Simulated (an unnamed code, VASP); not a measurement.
## Ge3N4: VASP beside the unnamed code

One calculation is typed for both programs; each brings its own data sets. How far apart do they land? The cell is taken from a series of runs on this material, whose earlier steps may have relaxed, scaled, displaced or heated it; both programs get it as it stands.

Method: plane waves, with VASP 6.6.1 beside it; PBEsol, in the unnamed code.

### Step 1. The starting structure

Symmetry: I-43d, No. 220, cubic system. The conventional cell has a = 6.865 Å, b = 6.865 Å, c = 6.865 Å, α = 90.00°, β = 90.00°, γ = 90.00°. Nearest to Ge lie 4 N at 1.86 Å. Nearest to N lie 3 Ge at 1.86 Å. Farther neighbours and most contacts between anions are not listed.

Structure file:

```
Ge N
1.0
    -3.43260    3.43260    3.43260
     3.43260   -3.43260    3.43260
     3.43260    3.43260   -3.43260
Ge N
6 8
Direct
  0.25000 0.12500 0.87500
  0.87500 0.25000 0.12500
  0.75000 0.37500 0.62500
  0.62500 0.75000 0.37500
  0.12500 0.87500 0.25000
  0.37500 0.62500 0.75000
  0.55520 0.55520 0.55520
  0.44480 0.50000 0.00000
  0.50000 0.00000 0.94480
  0.00000 0.44480 0.50000
  0.94480 0.50000 0.00000
  0.05520 0.05520 0.05520
  0.00000 0.94480 0.50000
  0.50000 0.00000 0.44480
```

### Step 2. VASP: dielectric response, PBEsol

The response to a field tests empty states and converges slowly with the mesh.

Lines of VASP's logs that name or quote its potential files are left out.

INCAR

```
SYSTEM = Ge3N4
PREC = Accurate
ENCUT = 520
EDIFF = 1E-08
NELM = 120
ISMEAR = 0
SIGMA = 0.01
LREAL = .FALSE.
ALGO = Normal
GGA = PS
NBANDS = 76
LORBIT = 11
LWAVE = .FALSE.
LCHARG = .FALSE.
ISIF = 2
LEPSILON = .TRUE.
LASPH = .TRUE.
GGA_COMPAT = .FALSE.
EFERMI = MIDGAP
KPAR = 4
```

POSCAR

```
Ge3N4
1.0
   -3.4326000000      3.4326000000      3.4326000000
    3.4326000000     -3.4326000000      3.4326000000
    3.4326000000      3.4326000000     -3.4326000000
Ge N
6 8
Direct
    0.2500000000      0.1250000000      0.8750000000
    0.8750000000      0.2500000000      0.1250000000
    0.7500000000      0.3750000000      0.6250000000
    0.6250000000      0.7500000000      0.3750000000
    0.1250000000      0.8750000000      0.2500000000
    0.3750000000      0.6250000000      0.7500000000
    0.5552000000      0.5552000000      0.5552000000
    0.4448000000      0.5000000000      0.0000000000
    0.5000000000      0.0000000000      0.9448000000
    0.0000000000      0.4448000000      0.5000000000
    0.9448000000      0.5000000000      0.0000000000
    0.0552000000      0.0552000000      0.0552000000
    0.0000000000      0.9448000000      0.5000000000
    0.5000000000      0.0000000000      0.4448000000
```

KPOINTS

```
Automatic mesh
0
Gamma
4 4 4
0 0 0
```

The projector-augmented-wave data sets are Ge_d and N (PBE family, release 64).

Started as:

```
mpirun -np 4 vasp_std
```

Numbers of over 12 decimals in the logs are rounded to 6 here.

The program printed:

```text
[banner, memory and clock lines left out]
running    4 mpi-ranks, on    1 nodes
 distrk:  each k-point on    1 cores,    4 groups
 distr:  one band on    1 cores,    1 groups

 POSCAR found type information on POSCAR GeN
 POSCAR found :  2 types and      14 ions
|                                                                             |
|               ----> ADVICE to this user running VASP <----                  |
|                                                                             |
|     You enforced a specific xc type in the INCAR file but a different       |
|     [... a line on the potential file left out ...]
|     I HOPE YOU KNOW WHAT YOU ARE DOING!                                     |
|                                                                             |

 LDA part: xc-table for (Slater+PW92), standard interpolation
 POSCAR, INCAR and KPOINTS ok, starting setup
 FFT: planning ... GRIDC
 FFT: planning ... GRID_SOFT
 FFT: planning ... GRID
 WAVECAR not read
 entering main loop
       N       E                     dE             d eps       ncg     rms          rms(c)
DAV:   1     0.191035282662E+04    0.19104E+04   -0.50742E+04  1624   0.433E+03
DAV:   2     0.361775910240E+03   -0.15486E+04   -0.14541E+04  1216   0.120E+03
DAV:   3    -0.651724031140E+02   -0.42695E+03   -0.40612E+03  1296   0.304E+02
DAV:   4    -0.112042930969E+03   -0.46871E+02   -0.46028E+02  1404   0.114E+02
DAV:   5    -0.114226035158E+03   -0.21831E+01   -0.21605E+01  1488   0.242E+01    0.219E+01
DAV:   6    -0.100089682003E+03    0.14136E+02   -0.45534E+01  1832   0.499E+01    0.808E+00
DAV:   7    -0.100201101161E+03   -0.11142E+00   -0.54022E+00  1440   0.859E+00    0.506E+00
DAV:   8    -0.100076058720E+03    0.12504E+00   -0.63332E-01  1720   0.728E+00    0.105E+00
DAV:   9    -0.100042999407E+03    0.33059E-01   -0.16702E-01  1696   0.339E+00    0.314E-01
DAV:  10    -0.100044334739E+03   -0.13353E-02   -0.13234E-02  1592   0.719E-01    0.140E-01
DAV:  11    -0.100044506081E+03   -0.17134E-03   -0.10985E-03  1608   0.286E-01    0.292E-02
DAV:  12    -0.100044502810E+03    0.32715E-05   -0.46330E-05  1736   0.880E-02    0.116E-02
DAV:  13    -0.100044502967E+03   -0.15716E-06   -0.18083E-05  1808   0.295E-02    0.332E-03
DAV:  14    -0.100044502465E+03    0.50171E-06   -0.38469E-06  1560   0.211E-02    0.137E-03
DAV:  15    -0.100044502500E+03   -0.35201E-07   -0.19920E-07  1600   0.509E-03    0.956E-04
DAV:  16    -0.100044502459E+03    0.41058E-07   -0.27517E-08  1088   0.163E-03    0.351E-04
DAV:  17    -0.100044502442E+03    0.17120E-07   -0.49001E-09   752   0.799E-04    0.831E-05
DAV:  18    -0.100044502438E+03    0.43692E-08   -0.10069E-08   736   0.405E-04
   1 F= -.10004450E+03 E0= -.10004450E+03  d E =0.000000E+00
 Linear response reoptimize wavefunctions to high precision
DAV:   1    -0.100044502441E+03   -0.26375E-08   -0.16309E-09   728   0.281E-04
DAV:   2    -0.100044502440E+03    0.49477E-09   -0.36444E-10   728   0.919E-05
DAV:   3    -0.100044502440E+03    0.12369E-09   -0.13709E-10   704   0.673E-05
 Linear response G [H, r] |phi>, progress :
  Direction:   1
       N       E                     dE             d eps       ncg     rms
RMM:   1    -0.149402462606E+03   -0.14940E+03    0.13448E+04  1225   0.117E+03
RMM:   2    -0.308615768661E+03   -0.15921E+03   -0.23267E+02  2301   0.577E+01
RMM:   3    -0.311745761035E+03   -0.31300E+01   -0.16537E+01  2546   0.134E+01
RMM:   4    -0.311994313599E+03   -0.24855E+00   -0.10104E+00  2696   0.335E+00
RMM:   5    -0.312003790789E+03   -0.94772E-02   -0.11845E-01  2703   0.964E-01
RMM:   6    -0.312002585875E+03    0.12049E-02   -0.36361E-03  2807   0.297E-01
RMM:   7    -0.312003106829E+03   -0.52095E-03   -0.19915E-03  2968   0.117E-01
RMM:   8    -0.312002898470E+03    0.20836E-03    0.67705E-04  3094   0.704E-02
RMM:   9    -0.312003099621E+03   -0.20115E-03    0.45626E-04  3201   0.601E-02
RMM:  10    -0.312003086912E+03    0.12709E-04    0.30491E-03  3146   0.559E-02
RMM:  11    -0.312003026488E+03    0.60423E-04    0.11663E-03  3113   0.548E-02
RMM:  12    -0.312003037341E+03   -0.10853E-04    0.19920E-03  3097   0.541E-02
RMM:  13    -0.312003044068E+03   -0.67270E-05    0.13244E-03  3071   0.540E-02
 Linear response G [H, r] |phi>, progress :
  Direction:   2
       N       E                     dE             d eps       ncg     rms
RMM:   1    -0.149379510362E+03   -0.14938E+03    0.13456E+04  1225   0.117E+03
RMM:   2    -0.306731518972E+03   -0.15735E+03   -0.23445E+02  2317   0.577E+01
RMM:   3    -0.309903993611E+03   -0.31725E+01   -0.17099E+01  2555   0.133E+01
RMM:   4    -0.310115466407E+03   -0.21147E+00   -0.10449E+00  2693   0.332E+00
RMM:   5    -0.310123023616E+03   -0.75572E-02   -0.12679E-01  2695   0.976E-01
RMM:   6    -0.310122751918E+03    0.27170E-03   -0.13856E-02  2808   0.303E-01
[...]
RMM:  11    -0.310122474181E+03    0.56935E-04    0.62684E-03  3151   0.531E-02
RMM:  12    -0.310122503936E+03   -0.29756E-04   -0.11368E-03  3135   0.528E-02
RMM:  13    -0.310122527576E+03   -0.23640E-04    0.74407E-03  3111   0.525E-02
 Linear response G [H, r] |phi>, progress :
  Direction:   3
       N       E                     dE             d eps       ncg     rms
RMM:   1    -0.148343302607E+03   -0.14834E+03    0.13368E+04  1225   0.117E+03
[...]
RMM:   8    -0.232031062375E+01   -0.95654E-07   -0.23149E-06  2567   0.180E-03
RMM:   9    -0.232031060023E+01    0.23523E-07   -0.13203E-06  2603   0.149E-03
RMM:  10    -0.232031061021E+01   -0.99853E-08    0.88939E-07  2490   0.142E-03
RMM:  11    -0.232031061066E+01   -0.44346E-09   -0.96633E-07  2369   0.141E-03
RMM:  12    -0.232031057205E+01    0.38601E-07    0.12755E-05  2355   0.141E-03
 change of polarisation eV/A/(eV/A) component  2 :     0.175     4.641    -0.935
 dielectric tensor                  component  2 :     0.196     6.191    -1.046
 Linear response to external field (no local field effect), progress :
  Direction:   3
       N       E                     dE             d eps       ncg     rms          rms(c)
RMM:   1    -0.335139309613E+00   -0.33514E+00    0.19276E+01  1280   0.363E+01
RMM:   2    -0.224408609181E+01   -0.19089E+01   -0.96566E-01  2498   0.234E+00
RMM:   3    -0.225952775440E+01   -0.15442E-01   -0.45180E-02  2526   0.497E-01
RMM:   4    -0.226028080255E+01   -0.75305E-03   -0.33748E-03  2501   0.121E-01
RMM:   5    -0.226034817476E+01   -0.67372E-04   -0.32420E-04  2581   0.352E-02
RMM:   6    -0.226035297591E+01   -0.48012E-05   -0.22406E-05  2513   0.953E-03
RMM:   7    -0.226035360328E+01   -0.62737E-06   -0.47337E-06  2570   0.343E-03
RMM:   8    -0.226035363847E+01   -0.35193E-07   -0.24820E-06  2561   0.187E-03
RMM:   9    -0.226035366569E+01   -0.27222E-07   -0.76158E-07  2569   0.157E-03
RMM:  10    -0.226035363222E+01    0.33470E-07    0.55574E-06  2474   0.150E-03
RMM:  11    -0.226035363729E+01   -0.50661E-08    0.74530E-06  2354   0.149E-03
RMM:  12    -0.226035364379E+01   -0.65081E-08    0.47534E-06  2345   0.148E-03
 change of polarisation eV/A/(eV/A) component  3 :    -0.364    -0.935     4.521
 dielectric tensor                  component  3 :    -0.407    -1.046     6.056
 Linear response to external field, progress :
  Direction:   1
       N       E                     dE             d eps       ncg     rms          rms(c)
RMM:   1    -0.340435537866E+00   -0.34044E+00    0.19563E+01  2880   0.364E+01
RMM:   2    -0.231502543164E+01   -0.19746E+01   -0.96798E-01  5612   0.236E+00    0.241E+00
RMM:   3    -0.229676759249E+01    0.18258E-01   -0.65856E-02  5414   0.866E-01    0.142E+00
RMM:   4    -0.237660452912E+01   -0.79837E-01   -0.30726E-02  5369   0.745E-01    0.144E-01
RMM:   5    -0.239236983932E+01   -0.15765E-01   -0.39905E-03  5720   0.192E-01    0.675E-02
RMM:   6    -0.239464599742E+01   -0.22762E-02   -0.10204E-04  5384   0.570E-02    0.137E-02
RMM:   7    -0.239646322062E+01   -0.18172E-02    0.77788E-05  5157   0.233E-02    0.797E-03
RMM:   8    -0.239651996061E+01   -0.56740E-04   -0.19624E-05  5203   0.871E-03    0.225E-03
RMM:   9    -0.239649948249E+01    0.20478E-04   -0.65535E-06  5630   0.375E-03    0.792E-04
RMM:  10    -0.239648106084E+01    0.18422E-04    0.10497E-05  5508   0.207E-03    0.231E-04
RMM:  11    -0.239648765021E+01   -0.65894E-05    0.40552E-06  5683   0.163E-03    0.582E-05
RMM:  12    -0.239648763935E+01    0.10864E-07    0.20940E-06  5530   0.148E-03    0.247E-05
RMM:  13    -0.239648688058E+01    0.75877E-06    0.72213E-06  5344   0.144E-03    0.111E-05
RMM:  14    -0.239648687433E+01    0.62480E-08    0.44966E-06  4953   0.142E-03    0.910E-06
 change of polarisation eV/A/(eV/A) component  1 :     4.502    -0.004    -0.377
 dielectric tensor                  component  1 :     6.036    -0.005    -0.422
 Linear response to external field, progress :
  Direction:   2
       N       E                     dE             d eps       ncg     rms          rms(c)
RMM:   1    -0.340429384703E+00   -0.34043E+00    0.19562E+01  2880   0.364E+01
RMM:   2    -0.231497384268E+01   -0.19745E+01   -0.96791E-01  5616   0.236E+00    0.241E+00
RMM:   3    -0.229680365175E+01    0.18170E-01   -0.66075E-02  5414   0.865E-01    0.142E+00
RMM:   4    -0.237662728811E+01   -0.79824E-01   -0.30508E-02  5370   0.744E-01    0.144E-01
RMM:   5    -0.239240918754E+01   -0.15782E-01   -0.42515E-03  5721   0.192E-01    0.675E-02
RMM:   6    -0.239462644072E+01   -0.22173E-02    0.26931E-05  5387   0.573E-02    0.139E-02
RMM:   7    -0.239646405809E+01   -0.18376E-02    0.57368E-05  5168   0.234E-02    0.803E-03
RMM:   8    -0.239651670813E+01   -0.52650E-04    0.11580E-06  5202   0.871E-03    0.226E-03
RMM:   9    -0.239649674268E+01    0.19965E-04    0.11101E-05  5618   0.373E-03    0.797E-04
RMM:  10    -0.239647968748E+01    0.17055E-04    0.45772E-06  5519   0.203E-03    0.218E-04
RMM:  11    -0.239648655280E+01   -0.68653E-05    0.37263E-06  5703   0.159E-03    0.574E-05
RMM:  12    -0.239648641087E+01    0.14194E-06   -0.33489E-07  5528   0.144E-03    0.215E-05
RMM:  13    -0.239648537423E+01    0.10366E-05    0.45671E-06  5299   0.139E-03    0.946E-06
 change of polarisation eV/A/(eV/A) component  2 :     0.072     4.502    -0.737
 dielectric tensor                  component  2 :     0.080     6.036    -0.824
 Linear response to external field, progress :
  Direction:   3
       N       E                     dE             d eps       ncg     rms          rms(c)
RMM:   1    -0.340542828577E+00   -0.34054E+00    0.19561E+01  2880   0.364E+01
RMM:   2    -0.231498112499E+01   -0.19744E+01   -0.96685E-01  5612   0.236E+00    0.241E+00
RMM:   3    -0.229680770195E+01    0.18173E-01   -0.66066E-02  5417   0.866E-01    0.142E+00
RMM:   4    -0.237666745771E+01   -0.79860E-01   -0.30404E-02  5367   0.744E-01    0.144E-01
RMM:   5    -0.239241544000E+01   -0.15748E-01   -0.40852E-03  5716   0.192E-01    0.674E-02
RMM:   6    -0.239461049724E+01   -0.21951E-02    0.83478E-05  5391   0.574E-02    0.140E-02
RMM:   7    -0.239646523707E+01   -0.18547E-02    0.63289E-05  5170   0.234E-02    0.808E-03
RMM:   8    -0.239651740099E+01   -0.52164E-04    0.42199E-07  5205   0.874E-03    0.227E-03
RMM:   9    -0.239650060914E+01    0.16792E-04    0.14318E-06  5628   0.366E-03    0.791E-04
RMM:  10    -0.239648213131E+01    0.18478E-04    0.52080E-06  5538   0.196E-03    0.215E-04
RMM:  11    -0.239648865845E+01   -0.65271E-05   -0.24367E-06  5719   0.152E-03    0.592E-05
RMM:  12    -0.239648872257E+01   -0.64123E-07   -0.47861E-08  5505   0.137E-03    0.194E-05
RMM:  13    -0.239648756711E+01    0.11555E-05    0.58706E-06  5271   0.133E-03    0.856E-06
 change of polarisation eV/A/(eV/A) component  3 :    -0.142    -0.523     4.502
 dielectric tensor                  component  3 :    -0.159    -0.585     6.036
 Born effective charges drift removed
```

Hardware: 4 MPI ranks of Intel Xeon Platinum 8259CL at 2.50GHz (Skylake/Cascade Lake), shared host.

From OUTCAR (step 2):

```text
ion  position               nearest neighbor table
   1  0.250  0.125  0.875-   8 1.86   9 1.86  13 1.86  12 1.86
   2  0.875  0.250  0.125-   9 1.86  10 1.86  12 1.86  11 1.86
   3  0.750  0.375  0.625-   7 1.86  11 1.86  14 1.86  10 1.86
   4  0.625  0.750  0.375-   8 1.86  13 1.86  14 1.86   7 1.86
   5  0.125  0.875  0.250-  11 1.86  14 1.86  13 1.86  12 1.86
   6  0.375  0.625  0.750-   9 1.86  10 1.86   7 1.86   8 1.86
   7  0.555  0.555  0.555-   3 1.86   4 1.86   6 1.86
   8  0.445  0.500  0.000-   1 1.86   4 1.86   6 1.86
   9  0.500  0.000  0.945-   1 1.86   2 1.86   6 1.86
  10  0.000  0.445  0.500-   2 1.86   6 1.86   3 1.86
  11  0.945  0.500  0.000-   3 1.86   5 1.86   2 1.86
  12  0.055  0.055  0.055-   2 1.86   1 1.86   5 1.86
  13  0.000  0.945  0.500-   1 1.86   4 1.86   5 1.86
  14  0.500  0.000  0.445-   3 1.86   4 1.86   5 1.86

  LATTYP: Found a body centered cubic cell.
 ALAT       =     6.8652000000

 Subroutine GETGRP returns: Found 24 space group operations
 (whereof  3 operations were pure point group operations)

The static configuration has the point symmetry C_3 .
 The point group associated with its full space group is T_d .

 Found      8 irreducible k-points:

   k-points           NKPTS =      8   k-points in BZ     NKDIM =      8   number of bands    NBANDS=     76

   dimension x,y,z NGX =    48 NGY =   48 NGZ =   48
   dimension x,y,z NGXF=    96 NGYF=   96 NGZF=   96

   ENCUT  =  520.0 eV  38.22 Ry    6.18 a.u.  11.05 11.05 11.05*2*pi/ulx,y,z

   NELECT =     124.0000    total number of electrons

 k-points in reciprocal lattice and weights: Automatic mesh
   0.00000000  0.00000000  0.00000000       0.016
   0.25000000  0.00000000  0.00000000       0.188
   0.50000000  0.00000000  0.00000000       0.094
   0.25000000  0.25000000  0.00000000       0.375
   0.25000000  0.25000000  0.25000000       0.031
  -0.25000000  0.25000000  0.25000000       0.094
   0.50000000  0.50000000  0.25000000       0.188
   0.50000000  0.50000000  0.50000000       0.016

 average (electrostatic) potential at core
       1 -72.9741       2 -72.9741       3 -72.9741       4 -72.9741       5 -72.9741
       6 -72.9741       7 -62.0738       8 -62.0738       9 -62.0738      10 -62.0738
      11 -62.0738      12 -62.0738      13 -62.0738      14 -62.0738

  Total       -4.8108032     -4.8108032     -4.8108032     -0.0000000      0.0000000      0.0000000
  in kB      -47.6429433    -47.6429433    -47.6429433     -0.0000000      0.0000000      0.0000000
  external PRESSURE =     -47.6429433 kB  Pullay stress =       0.0000000 kB

  energy-cutoff  :      520.00
  volume of cell :      161.78
      direct lattice vectors                 reciprocal lattice vectors
    -3.432600000  3.432600000  3.432600000     0.000000000  0.145662180  0.145662180
     3.432600000 -3.432600000  3.432600000     0.145662180  0.000000000  0.145662180
     3.432600000  3.432600000 -3.432600000     0.145662180  0.145662180  0.000000000

 POSITION                                       TOTAL-FORCE (eV/Angst)
 -----------------------------------------------------------------------------------
      2.57445      3.43260     -1.71630         0.000000      0.000000      0.000000
     -1.71630      2.57445      3.43260         0.000000      0.000000      0.000000
      0.85815      3.43260      1.71630         0.000000      0.000000      0.000000
      1.71630      0.85815      3.43260         0.000000      0.000000      0.000000
      3.43260     -1.71630      2.57445         0.000000      0.000000      0.000000
      3.43260      1.71630      0.85815         0.000000      0.000000      0.000000
      1.90578      1.90578      1.90578         0.009608      0.009608      0.009608
      0.18948     -0.18948      3.24312         0.009608     -0.009608     -0.009608
      1.52682      4.95942     -1.52682        -0.009608     -0.009608      0.009608
      3.24312      0.18948     -0.18948        -0.009608      0.009608     -0.009608
     -1.52682      1.52682      4.95942         0.009608     -0.009608     -0.009608
      0.18948      0.18948      0.18948         0.009608      0.009608      0.009608
      4.95942     -1.52682      1.52682        -0.009608      0.009608     -0.009608
     -0.18948      3.24312      0.18948        -0.009608     -0.009608      0.009608
 -----------------------------------------------------------------------------------
    total drift:                               -0.000002     -0.000002     -0.000003

 MACROSCOPIC STATIC DIELECTRIC TENSOR (including local field effects in DFT)
 ------------------------------------------------------
           6.035622     0.000000    -0.000000
          -0.000000     6.035622    -0.000000
           0.000000     0.000000     6.035622
 ------------------------------------------------------

 PIEZOELECTRIC TENSOR (including local field effects)  for field in x, y, z        (C/m^2)
          XX          YY          ZZ          XY          YZ          ZX
  --------------------------------------------------------------------------------
  x     0.00000     0.00000     0.00000    -0.00000     0.31266     0.00000
  y     0.00000    -0.00000    -0.00000     0.00000    -0.00000     0.31266
  z     0.00000     0.00000     0.00000     0.31266     0.00000    -0.00000

 BORN EFFECTIVE CHARGES (including local field effects) (in |e|, cummulative output)
 ---------------------------------------------------------------------------------
 ion    1
    1     3.57979     0.00000     0.00000
    2     0.00000     3.38941    -0.06841
    3     0.00000     0.06841     3.38941
 ion    2
    1     3.38941     0.00000     0.06841
    2    -0.00000     3.57979     0.00000
    3    -0.06841     0.00000     3.38941
 ion    3
    1     3.57979    -0.00000    -0.00000
    2     0.00000     3.38941     0.06841
    3    -0.00000    -0.06841     3.38941
 ion    4
    1     3.38941    -0.00000    -0.06841
    2     0.00000     3.57979    -0.00000
    3     0.06841    -0.00000     3.38941
 ion    5
    1     3.38941    -0.06841     0.00000
    2     0.06841     3.38941    -0.00000
    3     0.00000     0.00000     3.57979
 ion    6
    1     3.38941     0.06841    -0.00000
    2    -0.06841     3.38941    -0.00000
    3     0.00000    -0.00000     3.57979
 ion    7
    1    -2.58965     0.44827     0.51017
    2     0.51017    -2.58965     0.44827
    3     0.44827     0.51017    -2.58965
 ion    8
    1    -2.58965    -0.51017    -0.44827
    2    -0.44827    -2.58965     0.51017
    3    -0.51017     0.44827    -2.58965
 ion    9
    1    -2.58965     0.44827    -0.51017
    2     0.51017    -2.58965    -0.44827
    3    -0.44827    -0.51017    -2.58965
 ion   10
    1    -2.58965    -0.51017     0.44827
    2    -0.44827    -2.58965    -0.51017
    3     0.51017    -0.44827    -2.58965
 ion   11
    1    -2.58965    -0.44827    -0.51017
    2    -0.51017    -2.58965     0.44827
    3    -0.44827     0.51017    -2.58965
 ion   12
    1    -2.58965     0.51017     0.44827
    2     0.44827    -2.58965     0.51017
    3     0.51017     0.44827    -2.58965
 ion   13
    1    -2.58965    -0.44827     0.51017
    2    -0.51017    -2.58965    -0.44827
    3     0.44827    -0.51017    -2.58965
 ion   14
    1    -2.58965     0.51017    -0.44827
    2     0.44827    -2.58965    -0.51017
    3    -0.51017    -0.44827    -2.58965
```

The dielectric response converges more slowly with the mesh than energies do, so tensor and charges may still move on a finer one.

(Continued in part 2 of 2.)

[Lines on the potential files, build, host, timing and source positions are cut from VASP's logs without a mark.]

[Logs are printed without paths, hosts, clocks, repeated set-up lines and the standing remarks that a program may print on its own settings, such as how far it seeks lower states.]

[Hosts, paths, dates, database ids (printed as entryN), source tags and the programs' standing remarks are cut or masked in the printed files.]

[VASP runs that did not converge can be left out without a line of their own.]
